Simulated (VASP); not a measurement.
# C62N (a cell with a defect) in VASP: a series of runs, part 2 of 2

VASP 6.6.1. The steps go on from the part before.

## 3. Single point, PBE0, collinear spin

POSCAR reads:

```
C62N
1.0
    7.1431635100      0.0000000000      0.0000000000
    0.0000000000      7.1431635100      0.0000000000
    0.0000000000      0.0000000000      7.1431635100
C N
62 1
Direct
   -0.0015381700     -0.0018078890      0.2503169010
   -0.0015421980      0.2494691880     -0.0009555760
    0.2497574250     -0.0018135200     -0.0009646570
    0.1252066090      0.1249338430      0.3694946350
    0.1252053050      0.3686428360      0.1257705910
    0.3689323290      0.1249219950      0.1257638890
    0.0004128450      0.0001334430      0.7497511340
    0.0022164150      0.2511608560      0.4982193070
    0.2514465970      0.0019404500      0.4982271960
    0.2507553890      0.2504811180      0.7494399830
    0.1250435520      0.1247706580      0.8741976130
    0.1275630870      0.3764264710      0.6236050860
    0.3766996550      0.1272974990      0.6236035330
    0.3751289850      0.3748497650      0.8756032910
    0.0022089370      0.4973647990      0.2520145340
    0.0004115310      0.7489057820      0.0009669960
    0.2514431530      0.4973640290      0.0027793010
    0.2507623440      0.7485946660      0.2513216300
    0.1275627870      0.6227567060      0.3772651110
    0.1250416410      0.8733475740      0.1256080950
    0.3766986770      0.6227507650      0.1281267030
    0.3751255670      0.8747678820      0.3757005630
   -0.0004492180      0.4993869550      0.7515115000
   -0.0004385940      0.7506554850      0.5002303190
    0.2422346260      0.5105230390      0.5113605070
    0.2511368250      0.7511935590      0.7520382760
    0.1254656180      0.6238473990      0.8766541580
    0.1254652860      0.8758229010      0.6246893890
    0.3737785610      0.6244167350      0.6252553490
    0.3751301730      0.8748621890      0.8757019430
    0.4976417230      0.0019407820      0.2520128770
    0.4976490810      0.2511690380      0.0027772190
    0.7491751060      0.0001289560      0.0009759380
    0.7488762100      0.2504881210      0.2513353200
    0.6230291230      0.1272912320      0.3772616600
    0.6230341360      0.3764195840      0.1281366670
    0.8736079170      0.1247599240      0.1256118600
    0.8750396140      0.3748585410      0.3757172920
    0.4996722980     -0.0007098340      0.7515040500
    0.5107952970      0.2419581240      0.5113634500
    0.7509321690     -0.0007150300      0.5002360680
    0.7514750620      0.2508627820      0.7520394890
    0.6241346190      0.1251921570      0.8766570580
    0.6246858030      0.3734989730      0.6252679020
    0.8760969220      0.1251791550      0.6246989420
    0.8751365190      0.3748509710      0.8757233220
    0.5107945680      0.5105147880      0.2428022760
    0.4996690050      0.7506610990      0.0001335210
    0.7509269070      0.4993940400      0.0001350100
    0.7514769700      0.7511997460      0.2517144110
    0.6246873700      0.6244137260      0.3743467250
    0.6241310150      0.8758145800      0.1260369450
    0.8761018370      0.6238461020      0.1260333650
    0.8751447390      0.8748771850      0.3756985910
    0.4998407940      0.4995753350      0.7502256780
    0.4998531970      0.7493848550      0.5004156500
    0.7496434850      0.4995799420      0.5004253860
    0.7499743500      0.7496975240      0.7505483790
    0.6249157220      0.6246455530      0.8755319660
    0.6249221100      0.8746853480      0.6254971650
    0.8749601990      0.6246447200      0.6254942470
    0.8749660550      0.8746916760      0.8755223620
    0.2374758850      0.2372027670      0.2380572350
```

INCAR.step1 reads:

```
  ALGO = Normal
  EDIFF = 1E-5
  ENCUT = 520
  GGA = PE
  ISIF = 2
  ISMEAR = -1
  ISPIN = 2
  LASPH = T
  LCHARG = F
  LORBIT = 11
  LREAL = Auto
  LUSENCCL = F
  LWAVE = T
  MAGMOM = 0.01 0.01 0.01 0 0 0 0 0.01 0.01 0.01 0 -0.01 -0.01 0 0.01 0 0.01 0.01 -0.01 0 -0.01 0 0.02 0.02 0.23 0.02 0 0 0 0.01 0.01 0.01 0 0.01 -0.01 -0.01 0 0 0.02 0.23 0.02 0.02 0 0 0 0.01 0.23 0.02 0.02 0.02 0 0 0 0.01 0.01 0.01 0.01 0.01 0 0 0 0 0.17
  NBANDS = 168
  NELECT = 254.0
  NELM = 150
  NUPDOWN = 2.0
  PREC = Accurate
  SIGMA = 0.01
```

INCAR.step2 reads:

```
  AEXX = 0.25
  ALGO = Normal
  EDIFF = 1E-6
  ENCUT = 520
  GGA = PE
  ISIF = 2
  ISMEAR = -1
  ISPIN = 2
  ISTART = 1
  LASPH = T
  LCHARG = F
  LHFCALC = T
  LORBIT = 11
  LREAL = Auto
  LUSENCCL = F
  LWAVE = F
  MAGMOM = 0.01 0.01 0.01 0 0 0 0 0.01 0.01 0.01 0 -0.01 -0.01 0 0.01 0 0.01 0.01 -0.01 0 -0.01 0 0.02 0.02 0.23 0.02 0 0 0 0.01 0.01 0.01 0 0.01 -0.01 -0.01 0 0 0.02 0.23 0.02 0.02 0 0 0 0.01 0.23 0.02 0.02 0.02 0 0 0 0.01 0.01 0.01 0.01 0.01 0 0 0 0 0.17
  NBANDS = 168
  NELECT = 254.0
  NELM = 150
  NUPDOWN = 2.0
  PREC = Accurate
  PRECFOCK = Fast
  SIGMA = 0.01
```

KPOINTS reads:

```
k-points
0
Gamma
  1 1 1
```

Potentials or basis: VASP PAW PBE potentials, release 64 (C, N).

The run is started by

```console
cat potpaw_PBE.64/C/POTCAR potpaw_PBE.64/N/POTCAR > POTCAR
cp INCAR.step1 INCAR
mpirun -np 1 vasp_gam > vasp.out
cp INCAR.step2 INCAR
mpirun -np 1 vasp_gam > vasp.out
```

It took 12 min on 1 × NVIDIA H100 80GB with 1 thread of AMD EPYC 7R13 (Zen 3), shared host; peak memory 1.4 GiB.

The run converged. Its results:

- Free energy: -677.9672 eV
- Largest force: 0.269 eV/Å
- Net moment: 2.00 μB per cell
- Site moments: C +0.00, -0.00, +0.01, -0.01, +0.03, +0.35, +0.02, -0.02 (each value once); N +0.00 μB
- Valence electrons inside the program's atomic spheres: C 2.60, 2.54, 2.58, 2.57, 2.59 (each value once); N 3.93

Forces in eV/Å, atoms in the order of the input:
```
C    0.020  0.022 -0.009
C    0.026 -0.005  0.018
C   -0.008  0.027  0.019
C    0.019  0.019 -0.028
C    0.017 -0.029  0.025
C   -0.031  0.024  0.023
C   -0.019 -0.014  0.001
C    0.014 -0.010 -0.014
C   -0.013  0.016 -0.014
C    0.005  0.006 -0.021
C   -0.015 -0.011  0.018
C   -0.089 -0.035  0.107
C   -0.032 -0.094  0.106
C    0.005  0.006  0.015
C    0.019 -0.010 -0.010
C   -0.013  0.000 -0.011
C   -0.013 -0.013  0.015
C    0.007 -0.028  0.013
C   -0.090  0.108 -0.035
C   -0.009  0.015 -0.014
C   -0.032  0.108 -0.086
C    0.008  0.015  0.001
C    0.015 -0.028 -0.035
C    0.013 -0.032 -0.026
C    0.045 -0.028 -0.019
C    0.000 -0.040 -0.042
C   -0.001  0.004  0.017
C    0.003  0.009  0.007
C    0.041  0.122  0.119
C    0.014  0.015  0.013
C   -0.009  0.015 -0.009
C   -0.015 -0.011  0.017
C    0.001 -0.011 -0.013
C   -0.031  0.007  0.010
C    0.109 -0.093 -0.032
C    0.106 -0.034 -0.089
C    0.021 -0.009 -0.012
C    0.016  0.004 -0.002
C   -0.031  0.013 -0.033
C   -0.025  0.046 -0.022
C   -0.031  0.013 -0.024
C   -0.040  0.000 -0.039
C   -0.001 -0.001  0.017
C    0.123  0.040  0.118
C    0.011  0.002  0.001
C    0.015  0.013  0.007
C   -0.021 -0.023  0.050
C   -0.028 -0.035  0.011
C   -0.031 -0.030  0.015
C   -0.040 -0.042 -0.002
C    0.115  0.121  0.042
C    0.006  0.016 -0.001
C    0.011  0.009  0.001
C    0.014  0.010  0.009
C    0.001  0.000 -0.040
C   -0.004 -0.037 -0.004
C   -0.031 -0.004 -0.003
C   -0.007 -0.004 -0.011
C    0.014  0.012  0.006
C    0.015  0.003  0.013
C    0.003  0.016  0.014
C    0.013  0.012  0.014
N   -0.152 -0.157 -0.157
```

Caveat: the k points lie up to 0.88 Å⁻¹ apart, too coarse for converged energies, forces and pressures; the cell carries a net charge on a neutralising background, which shifts energy and pressure; the PAW data sets were made with another functional, which shifts forces and pressure a little; the total moment is fixed, so each spin has its own Fermi level and the state may be an excited one.

## 4. Single point, PBE0, collinear spin

POSCAR reads:

```
C62N
1.0
    7.1431635100      0.0000000000      0.0000000000
    0.0000000000      7.1431635100      0.0000000000
    0.0000000000      0.0000000000      7.1431635100
C N
62 1
Direct
   -0.0009145470     -0.0011901560      0.2500124040
   -0.0009144740      0.2491669290     -0.0003446380
    0.2494426610     -0.0011898370     -0.0003444870
    0.1267287190      0.1264533810      0.3718581370
    0.1267281800      0.3710131220      0.1272984220
    0.3712894180      0.1264520240      0.1272975910
    0.0001493730     -0.0001261590      0.7497696080
    0.0017628190      0.2514504710      0.4989210620
    0.2517261140      0.0014873680      0.4989209490
    0.2508423050      0.2505667710      0.7492423200
    0.1253372290      0.1250617130      0.8745072040
    0.1261491720      0.3777705730      0.6247732150
    0.3780462000      0.1258736500      0.6247731040
    0.3750964270      0.3748207850      0.8753651000
    0.0017627190      0.4980756530      0.2522958330
    0.0001493570      0.7489240450      0.0007193060
    0.2517260690      0.4980753930      0.0023329230
    0.2508423930      0.7483968670      0.2514122420
    0.1261491570      0.6239277900      0.3786161370
    0.1253372530      0.8736617680      0.1259071160
    0.3780461330      0.6239276920      0.1267191480
    0.3750964800      0.8745195550      0.3756662590
   -0.0016643530      0.4986934750      0.7520646740
   -0.0016642640      0.7512192200      0.4995390440
    0.2362951700      0.5125817330      0.5134273510
    0.2501013820      0.7507710750      0.7516165700
    0.1250895190      0.6237012520      0.8767367310
    0.1250896110      0.8758913910      0.6245466840
    0.3735509200      0.6234708080      0.6243163470
    0.3751345560      0.8753359930      0.8761813860
    0.4983512410      0.0014873430      0.2522958340
    0.4983510990      0.2514503200      0.0023328170
    0.7491997240     -0.0001261900      0.0007191980
    0.7486723590      0.2505667510      0.2514123210
    0.6242032870      0.1258736700      0.3786160140
    0.6242033050      0.3777704620      0.1267191100
    0.8739373520      0.1250615050      0.1259071190
    0.8747949990      0.3748208970      0.3756663640
    0.4989691530     -0.0019399860      0.7520647020
    0.5128574210      0.2360194460      0.5134273260
    0.7514948840     -0.0019399590      0.4995390870
    0.7510464950      0.2498257530      0.7516164890
    0.6239768810      0.1248139050      0.8767365620
    0.6237463780      0.3732753900      0.6243163440
    0.8761666580      0.1248140860      0.6245467480
    0.8756116290      0.3748588500      0.8761815620
    0.5128573700      0.5125817270      0.2368650030
    0.4989690950      0.7512191690     -0.0010945410
    0.7514947690      0.4986934270     -0.0010945580
    0.7510465580      0.7507710810      0.2506711370
    0.6237462970      0.6234707840      0.3741209160
    0.6239769880      0.8758909670      0.1256594270
    0.8761666120      0.6237012830      0.1256595760
    0.8756116790      0.8753361100      0.3757043840
    0.4991017300      0.4988260530      0.7496364360
    0.4991016590      0.7487908980      0.4996715640
    0.7490664680      0.4988260910      0.4996715990
    0.7492197150      0.7489440660      0.7497894940
    0.6246980840      0.6244224780      0.8749783310
    0.6246980380      0.8741328800      0.6252679120
    0.8744084450      0.6244224270      0.6252679780
    0.8747539270      0.8744782670      0.8753238060
    0.2403195530      0.2400453430      0.2408915230
```

INCAR.step1 reads:

```
SYSTEM = C62N
  ALGO = Normal
  EDIFF = 1E-5
  ENCUT = 520
  GGA = PE
  ISIF = 2
  ISMEAR = -1
  ISPIN = 2
  LASPH = .TRUE.
  LCHARG = .FALSE.
  LORBIT = 11
  LREAL = Auto
  LUSENCCL = .FALSE.
  LWAVE = .TRUE.
  MAGMOM = 0.01 0.01 0.01 0 0 0 0 0.01 0.01 0.01 0 -0.01 -0.01 0 0.01 0 0.01 0.01 -0.01 0 -0.01 0 0.02 0.02 0.23 0.02 0 0 0 0.01 0.01 0.01 0 0.01 -0.01 -0.01 0 0 0.02 0.23 0.02 0.02 0 0 0 0.01 0.23 0.02 0.02 0.02 0 0 0 0.01 0.01 0.01 0.01 0 0 0 0 0 0.16
  NBANDS = 168
  NELECT = 254.0
  NELM = 150
  NUPDOWN = 2.0
  PREC = Accurate
  SIGMA = 0.01
```

INCAR.step2 reads:

```
SYSTEM = C62N
  AEXX = 0.25
  ALGO = Normal
  EDIFF = 1E-6
  ENCUT = 520
  GGA = PE
  ISIF = 2
  ISMEAR = -1
  ISPIN = 2
  ISTART = 1
  LASPH = .TRUE.
  LCHARG = .FALSE.
  LHFCALC = .TRUE.
  LORBIT = 11
  LREAL = Auto
  LUSENCCL = .FALSE.
  LWAVE = .FALSE.
  MAGMOM = 0.01 0.01 0.01 0 0 0 0 0.01 0.01 0.01 0 -0.01 -0.01 0 0.01 0 0.01 0.01 -0.01 0 -0.01 0 0.02 0.02 0.23 0.02 0 0 0 0.01 0.01 0.01 0 0.01 -0.01 -0.01 0 0 0.02 0.23 0.02 0.02 0 0 0 0.01 0.23 0.02 0.02 0.02 0 0 0 0.01 0.01 0.01 0.01 0 0 0 0 0 0.16
  NBANDS = 168
  NELECT = 254.0
  NELM = 150
  NUPDOWN = 2.0
  PREC = Accurate
  PRECFOCK = Fast
  SIGMA = 0.01
```

KPOINTS reads:

```
k-points
0
G
  1 1 1
  0 0 0
```

Potentials or basis: VASP PAW PBE potentials, release 64 (C, N).

The run is started by

```console
cat potpaw_PBE.64/C/POTCAR potpaw_PBE.64/N/POTCAR > POTCAR
cp INCAR.step1 INCAR
mpirun -np 1 vasp_gam > vasp.out
cp INCAR.step2 INCAR
mpirun -np 1 vasp_gam > vasp.out
```

OUTCAR:

```text
SYSTEM = C62N
   AEXX = 0.25
   EDIFF = 1E-6
   ENCUT = 520
   GGA = PE
   ISIF = 2
   ISMEAR = -1
   ISPIN = 2
   ISTART = 1
   LASPH = .TRUE.
   LHFCALC = .TRUE.
   LORBIT = 11
   LREAL = Auto
   NELECT = 254.0
   NELM = 150
   NUPDOWN = 2.0
   PREC = Accurate
   PRECFOCK = Fast

 ion  position               nearest neighbor table
   1  0.999  0.999  0.250-  54 1.54  37 1.55  20 1.55   4 1.56
   2  0.999  0.249  1.000-  46 1.54  11 1.55  37 1.55   5 1.56
   3  0.249  0.999  1.000-  30 1.54  11 1.55  20 1.55   6 1.56
   4  0.127  0.126  0.372-  63 1.48   8 1.55   9 1.55   1 1.56
   5  0.127  0.371  0.127-  63 1.48  15 1.55  17 1.55   2 1.56
   6  0.371  0.126  0.127-  63 1.48  31 1.55  32 1.55   3 1.56
[... 686 lines left out ...]
      0.90524      2.65021      0.90931        -0.158050     -0.561200     -0.158050
      2.65218      0.90327      0.90931        -0.561200     -0.158050     -0.158050
[... 55 lines left out ...]
      6.24851      6.24654      6.25258        -0.032181     -0.032181     -0.032181
      1.71664      1.71468      1.72073        -0.320652     -0.320652     -0.320652
 -----------------------------------------------------------------------------------
    total drift:                               -0.025000     -0.025658     -0.025358

  FREE ENERGIE OF THE ION-ELECTRON SYSTEM (eV)
  ---------------------------------------------------
  free  energy   TOTEN  =      -677.8278309826 eV

  energy  without entropy=     -677.8278309826  energy(sigma->0) =     -677.82783098

 total charge

# of ion       s       p       d       tot
------------------------------------------
    1        0.832   1.756   0.000   2.588
    2        0.832   1.756   0.000   2.588
    3        0.832   1.756   0.000   2.588
    4        0.822   1.705   0.000   2.528
    5        0.822   1.705   0.000   2.528
    6        0.822   1.705   0.000   2.528
[... 55 lines left out ...]
   62        0.827   1.745   0.000   2.572
   63        1.209   2.708   0.000   3.916
--------------------------------------------------
tot         52.665 111.244   0.000 163.909

 magnetization (x)

# of ion       s       p       d       tot
------------------------------------------
    1        0.000   0.004   0.000   0.004
    2        0.000   0.004   0.000   0.004
    3        0.000   0.004   0.000   0.004
    4       -0.000  -0.000   0.000  -0.000
    5       -0.000  -0.000   0.000  -0.000
    6       -0.000  -0.000   0.000  -0.000
[... 55 lines left out ...]
   62       -0.000   0.001   0.000   0.001
   63       -0.002   0.006   0.000   0.003
--------------------------------------------------
tot          0.125   1.170   0.000   1.295
```

OUTCAR.step1:

```text
SYSTEM = C62N
   EDIFF = 1E-5
   ENCUT = 520
   GGA = PE
   ISIF = 2
   ISMEAR = -1
   ISPIN = 2
   LASPH = .TRUE.
[... 825 lines left out ...]
   62        0.822   1.752   0.000   2.574
   63        1.205   2.702   0.000   3.906
--------------------------------------------------
tot         52.356 111.670   0.000 164.027

 magnetization (x)

# of ion       s       p       d       tot
------------------------------------------
    1        0.000   0.004   0.000   0.004
    2        0.000   0.004   0.000   0.004
    3        0.000   0.004   0.000   0.004
    4       -0.000   0.000   0.000   0.000
    5       -0.000   0.000   0.000   0.000
    6       -0.000   0.000   0.000   0.000
[... 55 lines left out ...]
   62        0.000   0.001   0.000   0.001
   63       -0.001   0.007   0.000   0.006
--------------------------------------------------
tot          0.120   1.160   0.000   1.280
```

OSZICAR.step1:

```text
N       E                     dE             d eps       ncg     rms          rms(c)
DAV:   1     0.184625641916E+04    0.18463E+04   -0.15503E+05   672   0.157E+03
DAV:   2    -0.402633269281E+03   -0.22489E+04   -0.21046E+04   896   0.355E+02
DAV:   3    -0.567728663424E+03   -0.16510E+03   -0.16260E+03   824   0.938E+01
DAV:   4    -0.571584356033E+03   -0.38557E+01   -0.38335E+01   808   0.155E+01
DAV:   5    -0.571701302964E+03   -0.11695E+00   -0.11675E+00   824   0.240E+00    0.321E+01
DAV:   6    -0.555161025413E+03    0.16540E+02   -0.14865E+01   768   0.932E+00    0.189E+01
DAV:   7    -0.549859794851E+03    0.53012E+01   -0.14604E+01   776   0.900E+00    0.550E+00
DAV:   8    -0.549997637416E+03   -0.13784E+00   -0.71879E-01   808   0.228E+00    0.286E+00
DAV:   9    -0.550004066625E+03   -0.64292E-02   -0.10169E-01   832   0.105E+00    0.923E-01
DAV:  10    -0.550005279656E+03   -0.12130E-02   -0.29889E-02   792   0.505E-01    0.341E-01
DAV:  11    -0.550004460645E+03    0.81901E-03   -0.35501E-03   808   0.167E-01    0.140E-01
DAV:  12    -0.550004623978E+03   -0.16333E-03   -0.87969E-04   816   0.862E-02    0.613E-02
DAV:  13    -0.550004719531E+03   -0.95553E-04   -0.15788E-04   808   0.355E-02    0.288E-02
DAV:  14    -0.550004750904E+03   -0.31373E-04   -0.24603E-05   560   0.155E-02    0.134E-02
DAV:  15    -0.550004761216E+03   -0.10312E-04   -0.10370E-05   488   0.103E-02    0.542E-03
DAV:  16    -0.550004761947E+03   -0.73086E-06   -0.21324E-06   432   0.455E-03
   1 F= -.55000476E+03 E0= -.55000476E+03  d E =-.198250E-11  mag=     2.0000
```

It took 12 min on 1 × NVIDIA H100 80GB with 1 thread of AMD EPYC 7R13 (Zen 3), shared host; peak memory 1.4 GiB.

Results:

```
Free energy                                           : -677.8278 eV
Largest force                                         : 1.102 eV/Å
Net moment                                            : 2.00 μB per cell
Site moments                                          : C +0.00, -0.00, +0.01, -0.01, +0.03, +0.35, +0.02, -0.02 (each value once); N +0.00 μB
Valence electrons inside the program's atomic spheres : C 2.59, 2.53, 2.58, 2.57, 2.61 (each value once); N 3.92
```

Forces on the atoms (eV/Å):
```
C    0.124  0.124  0.329
C    0.124  0.329  0.124
C    0.329  0.124  0.124
C   -0.158 -0.158 -0.561
C   -0.158 -0.561 -0.158
C   -0.561 -0.158 -0.158
C    0.082  0.082  0.037
C    0.102  0.042  0.000
C    0.042  0.102  0.000
C    0.048  0.048  0.061
C   -0.081 -0.081  0.003
C   -0.181 -0.530  0.040
C   -0.530 -0.181  0.040
C   -0.046 -0.046  0.032
C    0.102  0.000  0.042
C    0.082  0.037  0.082
C    0.042  0.000  0.102
C    0.048  0.061  0.048
C   -0.181  0.040 -0.530
C   -0.081  0.003 -0.081
C   -0.530  0.040 -0.181
C   -0.046  0.032 -0.046
C    0.173  0.233  0.007
C    0.173  0.007  0.233
C    1.093 -0.098 -0.098
C    0.297  0.111  0.111
C   -0.051  0.038 -0.071
C   -0.051 -0.071  0.038
C   -0.366  0.290  0.290
C   -0.296 -0.175 -0.175
C    0.000  0.102  0.042
C    0.000  0.042  0.102
C    0.037  0.082  0.082
C    0.061  0.048  0.048
C    0.040 -0.181 -0.530
C    0.040 -0.530 -0.181
C    0.003 -0.081 -0.081
C    0.032 -0.046 -0.046
C    0.233  0.173  0.007
C   -0.098  1.093 -0.098
C    0.007  0.173  0.233
C    0.111  0.297  0.111
C    0.038 -0.051 -0.071
C    0.290 -0.366  0.290
C   -0.071 -0.051  0.038
C   -0.175 -0.296 -0.175
C   -0.098 -0.098  1.093
C    0.233  0.007  0.173
C    0.007  0.233  0.173
C    0.111  0.111  0.297
C    0.290  0.290 -0.366
C    0.038 -0.071 -0.051
C   -0.071  0.038 -0.051
C   -0.175 -0.175 -0.296
C    0.082  0.082 -0.144
C    0.082 -0.144  0.082
C   -0.144  0.082  0.082
C    0.125  0.125  0.125
C   -0.042 -0.042 -0.137
C   -0.042 -0.137 -0.042
C   -0.137 -0.042 -0.042
C   -0.032 -0.032 -0.032
N   -0.321 -0.321 -0.321
```

Caveat: the k points lie up to 0.88 Å⁻¹ apart, too coarse for converged energies, forces and pressures; the cell carries a net charge on a neutralising background, which shifts energy and pressure; the PAW data sets were made with another functional, which shifts forces and pressure a little; the total moment is fixed, so each spin has its own Fermi level and the state may be an excited one.
